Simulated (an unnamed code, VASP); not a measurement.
## In2O3 (partly crystallised In2O3): VASP beside the unnamed code

Aim: how closely do two programs agree when they are given the same cell, functional and k mesh? Of the first pair: The structure shown is the start of the unnamed-code relaxation below; VASP solves that cell, so the two are compared at the walk's first step.

Calculated with the unnamed code; plane waves, with VASP 6.6.1 beside it; revPBE.

## 1. Set-up

The cell holds 60 atoms: 24 In and 36 O. Cell: a = 8.999 Å, b = 9.183 Å, c = 9.218 Å, α = 89.2°, β = 91.6°, γ = 91.0°. As first built, before any earlier steps moved the atoms or strained the cell (in the runner's words): 60 atoms (24 Sc, 36 O) placed at random at 3.63 g/cm^3, melted at 5000 K for 10 ps at fixed volume with the Morse and Coulomb pair potential with partial charges (Pedone, Malavasi, Menziani, Cormack and Segre, J. Phys. Chem. B 110, 11780 (2006)). Quenched from 5000 K to 300 K at 20 K/ps and fixed volume, held 10 ps at zero pressure, then minimised at fixed cell. Then Sc was replaced by In and the cell scaled by 1.038 (the potential has no terms for the new elements, so the cell is a start for a DFT relaxation).

## 2. The unnamed code: relaxation, revPBE

The unnamed code runs on its PAW soft_1 files.

The two programs are compared at the cell with which this relaxation starts, whose forces are those of its first step.

input.yaml reads:

```yaml
crystal:
  lattice:
    - [8.99735, -0.07662, -0.12319]
    - [-0.07662, 9.18226, 0.06388]
    - [-0.12319, 0.06388, 9.21647]
  atoms:
    - { symbol: In, position: [0.55294, 0.88253, 0.74941] }
    - { symbol: In, position: [0.79534, 0.01899, 0.22958] }
    - { symbol: In, position: [0.43901, 0.40983, 0.315] }
    - { symbol: In, position: [0.81468, 0.03621, 0.56465] }
    - { symbol: In, position: [0.54782, 0.24161, 0.69054] }
    - { symbol: In, position: [0.69531, 0.56246, 0.55488] }
    - { symbol: In, position: [0.13289, 0.55723, 0.08123] }
    - { symbol: In, position: [0.44405, 0.55262, 0.92771] }
    - { symbol: In, position: [0.78843, 0.35653, 0.23362] }
    - { symbol: In, position: [0.08043, 0.86808, 0.39579] }
    - { symbol: In, position: [0.80351, 0.69153, 0.23198] }
    - { symbol: In, position: [0.08037, 0.20537, 0.40106] }
    - { symbol: In, position: [0.099, 0.18791, 0.07333] }
    - { symbol: In, position: [0.45969, 0.20541, 0.00269] }
    - { symbol: In, position: [0.81817, 0.369, 0.88936] }
    - { symbol: In, position: [0.43183, 0.75923, 0.24664] }
    - { symbol: In, position: [0.22025, 0.88833, 0.92792] }
    - { symbol: In, position: [0.82341, 0.70727, 0.89587] }
    - { symbol: In, position: [0.33452, 0.70134, 0.57967] }
    - { symbol: In, position: [0.13261, 0.19631, 0.73009] }
    - { symbol: In, position: [0.81643, 0.03935, 0.90106] }
    - { symbol: In, position: [0.4501, 0.06249, 0.378] }
    - { symbol: In, position: [0.0825, 0.53996, 0.73575] }
    - { symbol: In, position: [0.07902, 0.52745, 0.40429] }
    - { symbol: O, position: [0.05366, 0.36666, 0.2297] }
    - { symbol: O, position: [0.05713, 0.35777, 0.89365] }
    - { symbol: O, position: [0.3139, 0.7233, 0.0568] }
    - { symbol: O, position: [0.05264, 0.05074, 0.56482] }
    - { symbol: O, position: [0.32723, 0.8691, 0.73926] }
    - { symbol: O, position: [0.58518, 0.37144, 0.88379] }
    - { symbol: O, position: [0.31143, 0.22727, 0.38449] }
    - { symbol: O, position: [0.83755, 0.52128, 0.06477] }
    - { symbol: O, position: [0.05754, 0.69214, 0.90658] }
    - { symbol: O, position: [0.29253, 0.06998, 0.06739] }
    - { symbol: O, position: [0.55948, 0.73122, 0.57187] }
    - { symbol: O, position: [0.56118, 0.38894, 0.52205] }
    - { symbol: O, position: [0.84228, 0.54328, 0.73459] }
    - { symbol: O, position: [0.57847, 0.05315, 0.56926] }
    - { symbol: O, position: [0.59746, 0.70731, 0.89325] }
    - { symbol: O, position: [0.79412, 0.88468, 0.74128] }
    - { symbol: O, position: [0.08483, 0.36574, 0.57136] }
    - { symbol: O, position: [0.8399, 0.51958, 0.39024] }
    - { symbol: O, position: [0.31229, 0.87437, 0.39995] }
    - { symbol: O, position: [0.848, 0.19655, 0.06596] }
    - { symbol: O, position: [0.84613, 0.86443, 0.39696] }
    - { symbol: O, position: [0.32816, 0.42608, 0.07982] }
    - { symbol: O, position: [0.09879, 0.69178, 0.55652] }
    - { symbol: O, position: [0.5704, 0.94803, 0.24224] }
    - { symbol: O, position: [0.57254, 0.26941, 0.20459] }
    - { symbol: O, position: [0.05394, 0.04644, 0.89032] }
    - { symbol: O, position: [0.04644, 0.04227, 0.2463] }
    - { symbol: O, position: [0.82306, 0.86139, 0.06907] }
    - { symbol: O, position: [0.58941, 0.60602, 0.25204] }
    - { symbol: O, position: [0.80279, 0.20337, 0.73248] }
    - { symbol: O, position: [0.34688, 0.21159, 0.78627] }
    - { symbol: O, position: [0.82976, 0.18424, 0.38208] }
    - { symbol: O, position: [0.58732, 0.05864, 0.89084] }
    - { symbol: O, position: [0.04361, 0.68838, 0.24306] }
    - { symbol: O, position: [0.30938, 0.57634, 0.37565] }
    - { symbol: O, position: [0.30872, 0.5491, 0.74668] }
kpoints:
  mp_grid: { grid: [2, 2, 2] }
hamiltonian:
  xc: revpbe
  pseudopotentials: { kind: paw, paw: { folder: soft_1 } }
scf:
  occupations: { method: gaussian, width: 0.025 }
output:
  forces: true
  eigenvalues: true
  stress: true
relax:
  f_tol: 0.05
  max_steps: 70
```

Command:

```
$ dft run input.yaml --threads 16 --pin off --max-ram 31232MiB --backend cpu --events-out ev --progress --plain --runs-dir out
```

Numbers of over 12 decimals in the logs are rounded to 6 here.

Output:

```text
Warning: output.stress: scf.convergence.dr2_threshold = 1e-7 eV (the SCF's general default) is looser than the 6e-9 eV advised for a printed stress (1e-10 eV for each atom of the cell: 60). What an SCF threshold leaves in a stress goes as its square root, and in the free energy as the threshold itself, and one threshold admits the most on a small cell: [figures from the program's tests cut] Every solve of this run an [...]
Engine: dft, aarch64-unknown-linux-gnu
Pseudopotentials: kind: paw
Pseudopotential: In, paw, valence charge 13, recommended cutoff 420 eV (normal), soft_1/In.paw
Pseudopotential: O, paw, valence charge 6, recommended cutoff 420 eV (normal), soft_1/O.paw
Functional definition: revPBE
  parameter kappa = 1.245
  parameter beta = 0.066725
  exchange = pbe_x(kappa = kappa, mu = beta*pi^2/3)
  correlation = pbe_c(beta = beta)
Crystal: 60 atoms, lattice volume = 761.199 Å³
Basis set: ecut = 420 eV, 14895 PW (Γ), exchange–correlation on 128×128×128 points (8 copies of the dense FFT grid, shifted against one another)
Bands: 324, of which v1, the nominal top of the filled ones, is band 264 counted from 1 (263 counted from 0)
Symmetry: 1 space group operations
Space group: P1 (ITA 1), of the structure as read, at distance tolerance 9.1e-5 Å
k-points: 8
Non-local potential: In, projectors of the file, l = 0: 2, l = 1: 2, l = 2: 2, l = 3: 1
Non-local potential: O, projectors of the file, l = 0: 2, l = 1: 2, l = 2: 1
PAW form: soft (Blöchl's): semilocal exchange-correlation on the pseudo side does not see the compensation charge
PAW frozen core: In, regenerated for the run's functional, and the local potential with it (the file was generated under x = pbe(κ = 0.804, μ = 0.219515), c = pbe(β = 0.066725))
PAW frozen core: O, regenerated for the run's functional, and the local potential with it (the file was generated under x = pbe(κ = 0.804, μ = 0.219515), c = pbe(β = 0.066725))
PAW one-centre angular grid: In, 590 points (default); XC on 64 Gauss nodes
PAW one-centre angular grid: O, 110 points (default); XC on 64 Gauss nodes
Initial density: superposition of atomic densities (chi_scale 0.1, normalization cell, long waves kept (reshape's long-wave potential 0.12 eV rms))
Initial wavefunctions: pseudopotential atomic-orbital guess
Functional: x = revpbe(κ = 1.245, μ = 0.219515), c = pbe(β = 0.066725)
SCF iter   1: F=—  HF=-154964.925942 eV  |F-HF|=—  |Δ(HF+E_count)|=         —  Δρ=7.07e-2  dr2=2.94e1  ethr=3.10e-3  ⟨swp⟩=6.0  Hψ=9821  notcnv=0  defer=5
preconditioner: auto → Resta (q_TF=auto, 2.567 Å⁻¹)  ε∞=4.3  [insulator: Δε(μ)=1.290 eV  Ē_g=17.028 eV  σ=0.025 eV  W_gap=1.00  n_scr=222 (ndim 8)  ℏωp=30.9 eV  f_vac=0.010  D(μ)=0.00/eV (n_scr^D=0)  ε∞_Penn≈4.3]
SCF iter   2: F=—  HF=-154958.950135 eV  |F-HF|=—  |Δ(HF+E_count)|=    5.98e0  Δρ=3.51e-2  dr2=6.64e0  ethr=3.10e-3  ⟨swp⟩=2.8  Hψ=5061  notcnv=0  defer=436
SCF iter   3: F=—  HF=-154957.817198 eV  |F-HF|=—  |Δ(HF+E_count)|=    1.13e0  Δρ=1.11e-2  dr2=1.07e0  ethr=1.26e-3  ⟨swp⟩=2.9  Hψ=4184  notcnv=0  defer=436
SCF iter   4: F=—  HF=-154957.745197 eV  |F-HF|=—  |Δ(HF+E_count)|=   7.20e-2  Δρ=4.26e-3  dr2=1.26e-1  ethr=2.02e-4  ⟨swp⟩=2.0  Hψ=4938  notcnv=0  defer=436
SCF iter   5: F=—  HF=-154957.800225 eV  |F-HF|=—  |Δ(HF+E_count)|=   5.50e-2  Δρ=2.08e-3  dr2=2.97e-2  ethr=2.39e-5  ⟨swp⟩=2.0  Hψ=4276  notcnv=0  defer=436
SCF iter   6: F=—  HF=-154957.818080 eV  |F-HF|=—  |Δ(HF+E_count)|=   1.79e-2  Δρ=8.77e-4  dr2=6.18e-3  ethr=5.63e-6  ⟨swp⟩=2.0  Hψ=4280  notcnv=0  defer=436
SCF iter   7: F=—  HF=-154957.823784 eV  |F-HF|=—  |Δ(HF+E_count)|=   5.70e-3  Δρ=2.76e-4  dr2=6.31e-4  ethr=1.17e-6  ⟨swp⟩=2.0  Hψ=4455  notcnv=0  defer=436
SCF iter   8: F=—  HF=-154957.824611 eV  |F-HF|=—  |Δ(HF+E_count)|=   8.27e-4  Δρ=1.92e-4  dr2=2.71e-4  ethr=1.20e-7  ⟨swp⟩=2.0  Hψ=4320  notcnv=0  defer=436
SCF iter   9: F=—  HF=-154957.824826 eV  |F-HF|=—  |Δ(HF+E_count)|=   2.16e-4  Δρ=4.37e-5  dr2=1.71e-5  ethr=5.13e-8  ⟨swp⟩=2.0  Hψ=4236  notcnv=0  defer=436
[...]
k-point 7: bands = [... 260 lower, 9.1748, 9.2690, 9.2907, 9.3722, 12.9710, 13.0706, 13.1025, 13.1851, ... 56 higher]
--- Relaxed structure (13 steps of the walk, 13 accepted, 0 SCFs on fresh bases) ---
  F+E_penalty+E_count = -154959.55876286 eV   max|allowed force component| = 4.721e-3 eV/Å
  atoms:
    - { symbol: In, position: [0.549270, 0.899964, 0.732386] }
    - { symbol: In, position: [0.798102, 0.029115, 0.225874] }
    - { symbol: In, position: [0.433170, 0.410784, 0.303495] }
    - { symbol: In, position: [0.804457, 0.045808, 0.561387] }
    - { symbol: In, position: [0.453267, 0.295145, 0.656584] }
    - { symbol: In, position: [0.695453, 0.590872, 0.577865] }
    - { symbol: In, position: [0.124374, 0.551238, 0.083335] }
    - { symbol: In, position: [0.461200, 0.551101, 0.948226] }
    - { symbol: In, position: [0.779981, 0.366163, 0.235483] }
    - { symbol: In, position: [0.078582, 0.870513, 0.401353] }
    - { symbol: In, position: [0.792433, 0.700599, 0.232021] }
    - { symbol: In, position: [0.083920, 0.206396, 0.407363] }
    - { symbol: In, position: [0.121096, 0.198719, 0.079001] }
    - { symbol: In, position: [0.469142, 0.190585, 0.000593774] }
    - { symbol: In, position: [0.812267, 0.365426, 0.885767] }
    - { symbol: In, position: [0.433326, 0.755266, 0.259092] }
    - { symbol: In, position: [0.229900, 0.885661, 0.941961] }
    - { symbol: In, position: [0.830659, 0.707103, 0.889381] }
    - { symbol: In, position: [0.338902, 0.696737, 0.580829] }
    - { symbol: In, position: [0.100956, 0.185708, 0.737488] }
    - { symbol: In, position: [0.822796, 0.032583, 0.903403] }
    - { symbol: In, position: [0.456753, 0.067943, 0.367152] }
    - { symbol: In, position: [0.100336, 0.534718, 0.743348] }
    - { symbol: In, position: [0.065814, 0.533384, 0.410481] }
    - { symbol: O, position: [0.053568, 0.372056, 0.236766] }
    - { symbol: O, position: [0.063231, 0.366250, 0.910940] }
    - { symbol: O, position: [0.323354, 0.708359, 0.058889] }
    - { symbol: O, position: [0.052626, 0.039233, 0.564880] }
    - { symbol: O, position: [0.323956, 0.858424, 0.742715] }
    - { symbol: O, position: [0.577241, 0.358894, 0.872560] }
    - { symbol: O, position: [0.320854, 0.237275, 0.425745] }
    - { symbol: O, position: [0.840554, 0.525888, 0.060603] }
    - { symbol: O, position: [0.068951, 0.697068, 0.904999] }
    - { symbol: O, position: [0.308736, 0.057231, 0.098008] }
    - { symbol: O, position: [0.556170, 0.758327, 0.522645] }
    - { symbol: O, position: [0.563742, 0.417065, 0.508452] }
    - { symbol: O, position: [0.857787, 0.535955, 0.731328] }
    - { symbol: O, position: [0.568529, 0.085058, 0.577201] }
    - { symbol: O, position: [0.604151, 0.680226, 0.826727] }
    - { symbol: O, position: [0.797394, 0.881306, 0.727632] }
    - { symbol: O, position: [0.089571, 0.367189, 0.576884] }
    - { symbol: O, position: [0.825423, 0.532840, 0.394071] }
    - { symbol: O, position: [0.310844, 0.884591, 0.402183] }
    - { symbol: O, position: [0.840477, 0.204660, 0.066894] }
    - { symbol: O, position: [0.838665, 0.867009, 0.398984] }
    - { symbol: O, position: [0.321655, 0.399420, 0.083491] }
    - { symbol: O, position: [0.097252, 0.695579, 0.568596] }
    - { symbol: O, position: [0.580419, 0.935560, 0.237826] }
[...]
- { symbol: O, position: [0.578192, 0.585787, 0.193144] }
    - { symbol: O, position: [0.854703, 0.197199, 0.737595] }
    - { symbol: O, position: [0.323963, 0.181999, 0.797740] }
    - { symbol: O, position: [0.832032, 0.197344, 0.387776] }
    - { symbol: O, position: [0.592666, 0.026594, 0.915439] }
    - { symbol: O, position: [0.041648, 0.696416, 0.241669] }
    - { symbol: O, position: [0.303680, 0.579986, 0.373745] }
    - { symbol: O, position: [0.335756, 0.517542, 0.738469] }
```

The job ended after 4.3 min (16 threads of Arm Neoverse V1, shared host; peak memory 7.9 GiB).

Reading the cycles: dr2 is the Hartree energy of the density residual (eV), the measure of convergence; HF is the Harris–Foulkes estimate of the energy, which meets the free energy F at convergence.

## 3. VASP: single point, revPBE, start cell, pair 1

The same cell, functional, mesh and smearing now go to VASP, with its own data sets.

Lines of VASP's logs that name or quote its potential files are left out.

INCAR reads:

```
SYSTEM = In2O3
PREC = Accurate
ENCUT = 520
EDIFF = 1E-06
NELM = 120
ISMEAR = 0
SIGMA = 0.025
LREAL = Auto
ALGO = Normal
GGA = RE
NBANDS = 312
LORBIT = 11
LWAVE = .FALSE.
LCHARG = .FALSE.
ISIF = 2
LASPH = .TRUE.
GGA_COMPAT = .FALSE.
EFERMI = MIDGAP
KPAR = 8
```

POSCAR reads:

```
In2O3
1.0
    8.9973500000     -0.0766200000     -0.1231900000
   -0.0766200000      9.1822600000      0.0638800000
   -0.1231900000      0.0638800000      9.2164700000
In O
24 36
Direct
    0.5529449680      0.8825271935      0.7494128938
    0.7953383633      0.0189901970      0.2295851491
    0.4390077753      0.4098353222      0.3150014146
    0.8146768643      0.0362057843      0.5646464663
    0.5478146578      0.2416139160      0.6905410630
    0.6953103991      0.5624572832      0.5548789848
    0.1328948708      0.5572259205      0.0812323728
    0.4440447315      0.5526156595      0.9277088497
    0.7884318455      0.3565337949      0.2336199803
    0.0804314160      0.8680847426      0.3957865748
    0.8035102107      0.6915341387      0.2319770175
    0.0803727958      0.2053675543      0.4010626894
    0.0989993187      0.1879058827      0.0733352681
    0.4596876049      0.2054123194      0.0026916137
    0.8181667563      0.3690023925      0.8893554788
    0.4318334056      0.7592282706      0.2466451966
    0.2202509654      0.8883324833      0.9279242527
    0.8234150521      0.7072727092      0.8958696681
    0.3345147504      0.7013416336      0.5796695664
    0.1326147431      0.1963048842      0.7300948036
    0.8164310557      0.0393471151      0.9010567656
    0.4501052592      0.0624944417      0.3780033269
    0.0825029474      0.5399566108      0.7357449338
    0.0790252998      0.5274549808      0.4042915891
    0.0536590799      0.3666568323      0.2296962095
    0.0571279873      0.3577649606      0.8936483894
    0.3139053159      0.7232994109      0.0567967594
    0.0526453027      0.0507449147      0.5648196967
    0.3272253047      0.8691049809      0.7392626959
    0.5851761328      0.3714422637      0.8837939163
    0.3114338382      0.2272752888      0.3844907203
    0.8375488242      0.5212807406      0.0647729799
    0.0575406475      0.6921385785      0.9065807864
    0.2925265214      0.0699837220      0.0673865137
    0.5594841234      0.7312183153      0.5718689068
    0.5611777133      0.3889400528      0.5220530194
    0.8422836076      0.5432769226      0.7345932215
    0.5784702884      0.0531522821      0.5692598562
    0.5974574446      0.7073113088      0.8932506411
    0.7941230603      0.8846833500      0.7412832079
    0.0848258878      0.3657379699      0.5713561005
    0.8399011360      0.5195806269      0.3902444874
    0.3122879299      0.8743684858      0.3999487972
    0.8480035851      0.1965486239      0.0659590967
    0.8461307308      0.8644247077      0.3969649328
    0.3281610325      0.4260764182      0.0798253991
    0.0987915772      0.6917816213      0.5565231726
    0.5703990062      0.9480269142      0.2422410635
    0.5725403595      0.2694106537      0.2045925712
    0.0539421783      0.0464438614      0.8903168245
    0.0464448323      0.0422689976      0.2463005245
    0.8230544095      0.8613947268      0.0690683285
    0.5894048776      0.6060229232      0.2520374984
    0.8027938162      0.2033724887      0.7324826898
    0.3468768233      0.2115874416      0.7862680126
    0.8297649223      0.1842432230      0.3820822163
    0.5873213820      0.0586450030      0.8908406232
    0.0436114045      0.6883833100      0.2430647052
    0.3093839770      0.5763404951      0.3756531927
    0.3087192755      0.5490975148      0.7466801040
```

KPOINTS reads:

```
Automatic mesh
0
Gamma
2 2 2
0 0 0
```

The projector-augmented-wave data sets are In_d and O (PBE family, release 64).

Command:

```
$ mpirun -np 8 vasp_std
```

Output:

```text
[banner, memory and clock lines left out]
running    8 mpi-ranks, on    1 nodes
[...]
|                                                                             |
|           W    W    AA    RRRRR   N    N  II  N    N   GGGG   !!!           |
|           W    W   A  A   R    R  NN   N  II  NN   N  G    G  !!!           |
|           W    W  A    A  R    R  N N  N  II  N N  N  G       !!!           |
|           W WW W  AAAAAA  RRRRR   N  N N  II  N  N N  G  GGG   !            |
|           WW  WW  A    A  R   R   N   NN  II  N   NN  G    G                |
|           W    W  A    A  R    R  N    N  II  N    N   GGGG   !!!           |
|                                                                             |
|     For optimal performance we recommend to set                             |
|       NCORE = 2 up to number-of-cores-per-socket                            |
|     NCORE specifies how many cores store one orbital (NPAR=cpu/NCORE).      |
|     This setting can greatly improve the performance of VASP for DFT.       |
[...]
|                                                                             |
|     You enforced a specific xc type in the INCAR file but a different       |
|     [... a line on the potential file left out ...]
|     I HOPE YOU KNOW WHAT YOU ARE DOING!                                     |
|                                                                             |

 LDA part: xc-table for (Slater+PW92), standard interpolation
 POSCAR, INCAR and KPOINTS ok, starting setup
[...]
entering main loop
       N       E                     dE             d eps       ncg     rms          rms(c)
DAV:   1     0.100992481172E+05    0.10099E+05   -0.21387E+05  4992   0.246E+03
DAV:   2     0.249226625396E+04   -0.76070E+04   -0.73280E+04  4992   0.758E+02
DAV:   3     0.620544112033E+02   -0.24302E+04   -0.22760E+04  5032   0.351E+02
DAV:   4    -0.347100705721E+03   -0.40916E+03   -0.39962E+03  6752   0.142E+02
[...]
DAV:  17    -0.300847340961E+03   -0.12893E-04   -0.39672E-05  5304   0.232E-02    0.160E-02
DAV:  18    -0.300847343130E+03   -0.21689E-05   -0.14716E-05  6712   0.172E-02    0.760E-03
DAV:  19    -0.300847343533E+03   -0.40252E-06   -0.36922E-06  4296   0.621E-03
   1 F= -.30084734E+03 E0= -.30084734E+03  d E =-.172780-116
```

Parts of OUTCAR (step 3):

```text
  Total       91.9055388     89.9274377     84.9424837     -0.1817118      1.8879791     -1.1266228
  in kB      193.4434665    189.2799446    178.7875762     -0.3824685      3.9738326     -2.3713241
  external PRESSURE =     187.1703291 kB  Pullay stress =       0.0000000 kB

 POSITION                                       TOTAL-FORCE (eV/Angst)
 -----------------------------------------------------------------------------------
      4.81510      8.10910      6.89520        -0.015147      0.211201     -0.163825
      7.12620      0.12810      2.01920        -0.403332      0.292635     -0.402388
      3.87970      3.74970      2.87530         0.094410      0.117339     -0.202516
      7.25760      0.30610      5.10600        -0.012871     -0.241402     -0.119982
      4.82530      2.22070      6.31230         0.099310      0.082042     -0.112282
      6.14450      5.14680      5.06430         0.459064      0.394447      0.118886
      1.14300      5.11160      0.76790        -0.201337     -0.466721     -0.056150
      3.83860      5.09950      8.53080         0.076856     -0.070456      0.334328
      7.03770      3.22830      2.07880        -0.166612      0.297208     -0.062222
      0.60840      7.99010      3.69330         0.212811      0.013947      0.256133
      7.14790      6.30310      2.08320        -0.239633      0.414958     -0.072522
      0.65800      1.90520      3.69960         0.090926      0.313062      0.090500
      0.86730      1.72250      0.67570         0.235602      0.704874      0.030791
      4.11990      1.85110     -0.01870         0.035300      0.318108      0.510247
[...]
-----------------------------------------------------------------------------------
    total drift:                               -0.058902      0.007341     -0.025578

  FREE ENERGIE OF THE ION-ELECTRON SYSTEM (eV)
  ---------------------------------------------------
  free  energy   TOTEN  =      -300.8473435329 eV

  energy  without entropy=     -300.8473435329  energy(sigma->0) =     -300.84734353

[... 1 further part left out ...]
```

The run ends at a pressure of 18.72 GPa, with forces up to 1.1 eV/Å.

(Continued in part 2 of 2.)

[Lines on the potential files, build, host, timing and source positions are cut from VASP's logs without a mark.]

[Logs are printed without paths, hosts, clocks, repeated set-up lines and the standing remarks that a program may print on its own settings, such as how far it seeks lower states.]

[Hosts, paths, dates, database ids (printed as entryN), source tags and the programs' standing remarks are cut or masked in the printed files.]

[VASP runs that did not converge can be left out without a line of their own.]
